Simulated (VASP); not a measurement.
# CsK2TlF6 (Fm-3m) in VASP: single point with PBEsol

Aim: the single point of CsK2TlF6 with PBEsol.

Everything below comes from runs of VASP 6.6.1. Logs are shortened: lines on timing, memory, paths and dates and some standing lists are left out, and cuts for length are marked.

## Step 1: The cell of the first run

The structure is cubic, space group Fm-3m (No. 225). Conventional cell: a = 9.922 Å, b = 9.922 Å, c = 9.922 Å, α = 90.00°, β = 90.00°, γ = 90.00°. Within 4.6 Å of K (site symmetry -43m) lie 12 F at 3.52 Å and 4 Cs at 4.30 Å and 4 Tl at 4.30 Å. Cs (site symmetry m-3m) has 6 F at 2.77 Å within 3.6 Å. Within 2.9 Å of Tl (site symmetry m-3m) lie 6 F at 2.19 Å. Within 2.9 Å of F (site symmetry 4mm) lie 1 Tl at 2.19 Å and 1 Cs at 2.77 Å.

## Step 2: Single point, PBEsol

Contents of POSCAR:

```
CsK2TlF6
1.0
    0.0000000000      4.9612330000      4.9612330000
    4.9612330000      0.0000000000      4.9612330000
    4.9612330000      4.9612330000      0.0000000000
K Cs Tl F
2 1 1 6
Direct
    0.7500000000      0.7500000000      0.7500000000
    0.2500000000      0.2500000000      0.2500000000
    0.5000000000      0.5000000000      0.5000000000
    0.0000000000      0.0000000000      0.0000000000
    0.7789290000      0.2210710000      0.2210710000
    0.2210710000      0.2210710000      0.7789290000
    0.2210710000      0.7789290000      0.7789290000
    0.2210710000      0.7789290000      0.2210710000
    0.7789290000      0.2210710000      0.7789290000
    0.7789290000      0.7789290000      0.2210710000
```

Contents of INCAR.step1:

```
SYSTEM = CsK2TlF6
ALGO = Normal
EDIFF = 1E-6
ENCUT = 520
GGA = PS
GGA_COMPAT = .False.
ISIF = 2
ISMEAR = 0
LASPH = .True.
LCHARG = .True.
LORBIT = 11
LREAL = .False.
LWAVE = .False.
NBANDS = 52
NEDOS = 2001
NELM = 120
PREC = Accurate
SIGMA = 0.01
```

Contents of KPOINTS.step1:

```
k-points
0
Gamma
  3 3 3
  0 0 0
```

Contents of INCAR.step2:

```
SYSTEM = CsK2TlF6
ALGO = Normal
EDIFF = 1E-6
ENCUT = 520
GGA = PS
GGA_COMPAT = .False.
ICHARG = 11
ISIF = 2
ISMEAR = -5
LASPH = .True.
LCHARG = .False.
LORBIT = 10
LREAL = .False.
LWAVE = .False.
NEDOS = 1001
NELM = 120
PREC = Accurate
SIGMA = 0.01
```

Contents of KPOINTS.step2:

```
k-points
0
Gamma
  5 5 5
  0 0 0
```

Potentials or basis: VASP PAW PBE potentials, release 64 (K_sv, Cs_sv, Tl_d, F).

On the command line:

```sh
$ cat potpaw_PBE.64/K_sv/POTCAR potpaw_PBE.64/Cs_sv/POTCAR potpaw_PBE.64/Tl_d/POTCAR potpaw_PBE.64/F/POTCAR > POTCAR
$ cp INCAR.step1 INCAR
$ cp KPOINTS.step1 KPOINTS
$ mpirun -np 1 vasp_std > vasp.out
$ cp INCAR.step2 INCAR
$ cp KPOINTS.step2 KPOINTS
$ mpirun -np 1 vasp_std > vasp.out
```

OUTCAR:

```text
SYSTEM = CsK2TlF6
   EDIFF = 1E-6
   ENCUT = 520
   GGA = PS
   ICHARG = 11
   ISIF = 2
   ISMEAR = -5
   LASPH = .True.
   LORBIT = 10
   LREAL = .False.
   NELM = 120
   PREC = Accurate

 ion  position               nearest neighbor table
   1  0.750  0.750  0.750-
   2  0.250  0.250  0.250-
   3  0.500  0.500  0.500-
   4  0.000  0.000  0.000-   5 2.19   6 2.19   7 2.19   8 2.19   9 2.19  10 2.19
   5  0.779  0.221  0.221-   4 2.19
   6  0.221  0.221  0.779-   4 2.19
   7  0.221  0.779  0.779-   4 2.19
   8  0.221  0.779  0.221-   4 2.19
   9  0.779  0.221  0.779-   4 2.19
  10  0.779  0.779  0.221-   4 2.19

  LATTYP: Found a face centered cubic cell.
 ALAT       =     9.9224660000

  Lattice vectors:

 A1 = (   0.0000000000,   4.9612330000,   4.9612330000)
 A2 = (   4.9612330000,   0.0000000000,   4.9612330000)
 A3 = (   4.9612330000,   4.9612330000,   0.0000000000)

Analysis of symmetry for initial positions (statically):
=====================================================================
 Subroutine PRICEL returns:
 Original cell was already a primitive cell.

 Routine SETGRP: Setting up the symmetry group for a
 face centered cubic supercell.

 Subroutine GETGRP returns: Found 48 space group operations
 (whereof 48 operations were pure point group operations)
 out of a pool of 48 trial point group operations.

The static configuration has the point symmetry O_h .

Analysis of symmetry for dynamics (positions and initial velocities):
=====================================================================
 Subroutine PRICEL returns:
 Original cell was already a primitive cell.

 Routine SETGRP: Setting up the symmetry group for a
 face centered cubic supercell.

 Subroutine GETGRP returns: Found 48 space group operations
 (whereof 48 operations were pure point group operations)
 out of a pool of 48 trial point group operations.

The dynamic configuration has the point symmetry O_h .

 Subroutine INISYM returns: Found 48 space group operations
 (whereof 48 operations are pure point group operations),
 and found     1 'primitive' translations

----------------------------------------------------------------------------------------

                                     Primitive cell
[... 113 lines left out ...]
     AMIX     =   0.40;   BMIX     =  1.00
     AMIX_MAG =   1.60;   BMIX_MAG =  1.00
  volume/ion in A,a.u.               =      24.42       164.81
  Fermi-wavevector in a.u.,A,eV,Ry     =   1.137836  2.150199 17.615078  1.294672
  Thomas-Fermi vector in A             =   2.274541
   LORBIT       =     10    0 simple, 1 ext, 2 COOP (PROOUT), +10 PAW based schemes
   GGA     = PS    functional components
   LHFCALC =     F    Hartree Fock is set to
   AEXX    =    0.0000 exact exchange contribution
   IVDW    =     0    specifies the selected vdW correction
   LEPSILON=     F    determine dielectric tensor
   LRPA    =     F    only Hartree local field effects (RPA)
 non-spin polarized calculation
 Fermi weights with tetrahedron method with Bloechl corrections
  energy-cutoff  :      520.00
  volume of cell :      244.23
 maximum number of plane-waves:      6615
 NGX is ok and might be reduce to    54

 number of electron      81.9999985 magnetization

 Free energy of the ion-electron system (eV)
  ---------------------------------------------------
  ext. energy  EPLUGINS =         0.00000000
  ---------------------------------------------------
  free energy    TOTEN  =       -40.63379015 eV

  energy without entropy =      -40.63379015  energy(sigma->0) =      -40.63379015

 E-fermi :  -2.3558     XC(G=0):  -7.6179

 val. band max:       -2.3646705845   @ k =  -0.4000   0.2000   0.0000
 cond. band min:       1.0517167804   @ k =   0.0000   0.0000   0.0000
 fundamental gap:      3.4163873649
 Fermi energy:        -2.3558456503

 k-point     1 :       0.0000    0.0000    0.0000
  band No.  band energies     occupation
      1     -30.3965      2.00000
      2     -30.3948      2.00000
      3     -22.2771      2.00000
      4     -22.0115      2.00000
      5     -22.0115      2.00000
      6     -21.9856      2.00000
[... 509 lines left out ...]
     48       6.2464      0.00000
     49       6.4371      0.00000

------------------------ aborting loop because EDIFF is reached ----------------------------------------

  FORCE on cell =-STRESS in cart. coord.  units (eV):
  Direction    XX          YY          ZZ          XY          YZ          ZX
  --------------------------------------------------------------------------------------
  -------------------------------------------------------------------------------------
  Total       -2.4837371     -2.4837371     -2.4837371     -0.0000000      0.0000000     -0.0000000
  in kB      -16.2936107    -16.2936107    -16.2936107     -0.0000000      0.0000000     -0.0000000
  external PRESSURE =     -16.2936107 kB  Pullay stress =       0.0000000 kB

 VOLUME and BASIS-vectors are now :
 -----------------------------------------------------------------------------
  energy-cutoff  :      520.00
  volume of cell :      244.23
      direct lattice vectors                 reciprocal lattice vectors
     0.000000000  4.961233000  4.961233000    -0.100781398  0.100781398  0.100781398
     4.961233000  0.000000000  4.961233000     0.100781398 -0.100781398  0.100781398
     4.961233000  4.961233000  0.000000000     0.100781398  0.100781398 -0.100781398

 POSITION                                       TOTAL-FORCE (eV/Angst)
 -----------------------------------------------------------------------------------
      7.44185      7.44185      7.44185        -0.000000     -0.000000     -0.000000
      2.48062      2.48062      2.48062        -0.000000      0.000000      0.000000
      4.96123      4.96123      4.96123        -0.000000      0.000000     -0.000000
      0.00000      0.00000      0.00000        -0.000000      0.000000     -0.000000
      2.19357      4.96123      4.96123        -0.167071      0.000000      0.000000
      4.96123      4.96123      2.19357        -0.000000      0.000000     -0.167071
      7.72890      4.96123      4.96123         0.167071      0.000000      0.000000
      4.96123      2.19357      4.96123        -0.000000     -0.167071      0.000000
      4.96123      7.72890      4.96123        -0.000000      0.167071      0.000000
      4.96123      4.96123      7.72890        -0.000000      0.000000      0.167071
 -----------------------------------------------------------------------------------
    total drift:                                0.000000      0.000000      0.000000

  FREE ENERGIE OF THE ION-ELECTRON SYSTEM (eV)
  ---------------------------------------------------
  free  energy   TOTEN  =       -40.6337901533 eV

  energy  without entropy=      -40.6337901533  energy(sigma->0) =      -40.63379015

 total charge

# of ion       s       p       d       tot
------------------------------------------
    1        1.945   5.563   0.004   7.512
    2        1.945   5.563   0.004   7.512
    3        1.847   4.706   0.052   6.605
    4        0.692   0.455   9.894  11.041
    5        1.737   4.300   0.000   6.037
    6        1.737   4.300   0.000   6.037
    7        1.737   4.300   0.000   6.037
    8        1.737   4.300   0.000   6.037
    9        1.737   4.300   0.000   6.037
   10        1.737   4.300   0.000   6.037
--------------------------------------------------
tot         16.849  42.087   9.955  68.890
```

OSZICAR.step1:

```text
N       E                     dE             d eps       ncg     rms          rms(c)
DAV:   1     0.672925614390E+03    0.67293E+03   -0.41293E+04   416   0.143E+03
DAV:   2     0.589763690268E+01   -0.66703E+03   -0.64442E+03   528   0.369E+02
DAV:   3    -0.433732949564E+02   -0.49271E+02   -0.48980E+02   488   0.989E+01
DAV:   4    -0.462793028373E+02   -0.29060E+01   -0.28992E+01   540   0.148E+01
DAV:   5    -0.463350031506E+02   -0.55700E-01   -0.55681E-01   616   0.251E+00    0.194E+01
DAV:   6    -0.408217557165E+02    0.55132E+01   -0.21876E+01   476   0.270E+01    0.171E+01
DAV:   7    -0.407652184081E+02    0.56537E-01   -0.19723E+00   488   0.573E+00    0.851E+00
DAV:   8    -0.406405567864E+02    0.12466E+00   -0.29803E-01   476   0.326E+00    0.229E+00
DAV:   9    -0.406296656105E+02    0.10891E-01   -0.79795E-02   548   0.125E+00    0.327E-01
DAV:  10    -0.406328657286E+02   -0.32001E-02   -0.16815E-02   508   0.639E-01    0.212E-01
DAV:  11    -0.406331147959E+02   -0.24907E-03   -0.12001E-03   508   0.170E-01    0.105E-01
DAV:  12    -0.406331746472E+02   -0.59851E-04   -0.47430E-04   500   0.111E-01    0.250E-02
DAV:  13    -0.406331881028E+02   -0.13456E-04   -0.56604E-05   496   0.296E-02    0.659E-03
DAV:  14    -0.406331898117E+02   -0.17089E-05   -0.39935E-06   444   0.946E-03    0.346E-03
DAV:  15    -0.406331899172E+02   -0.10544E-06   -0.93699E-07   320   0.489E-03
   1 F= -.40633190E+02 E0= -.40633190E+02  d E =-.218227E-16
```

Run time: 2.7 min. Hardware: 1 thread of Intel Xeon Platinum 8375C at 2.90GHz (Ice Lake), shared host; peak memory 0.43 GiB.

What came out:

| Quantity | Value |
| --- | --- |
| Valence electrons inside the program's atomic spheres | K 7.51; Cs 6.61; Tl 11.04; F 6.04 |

Levels at points of the mesh, in eV from the valence-band top:
```tsv
k point	band 39	band 40	band 41	band 42	band 43	band 44
(0.00, 0.00, 0.00)	-0.65	-0.57	-0.57	3.42	6.19	8.01
```

Caveat: the PAW data sets were made with another functional, which shifts forces and pressure a little; spin-orbit coupling is left out, which moves the levels of the heavy elements.
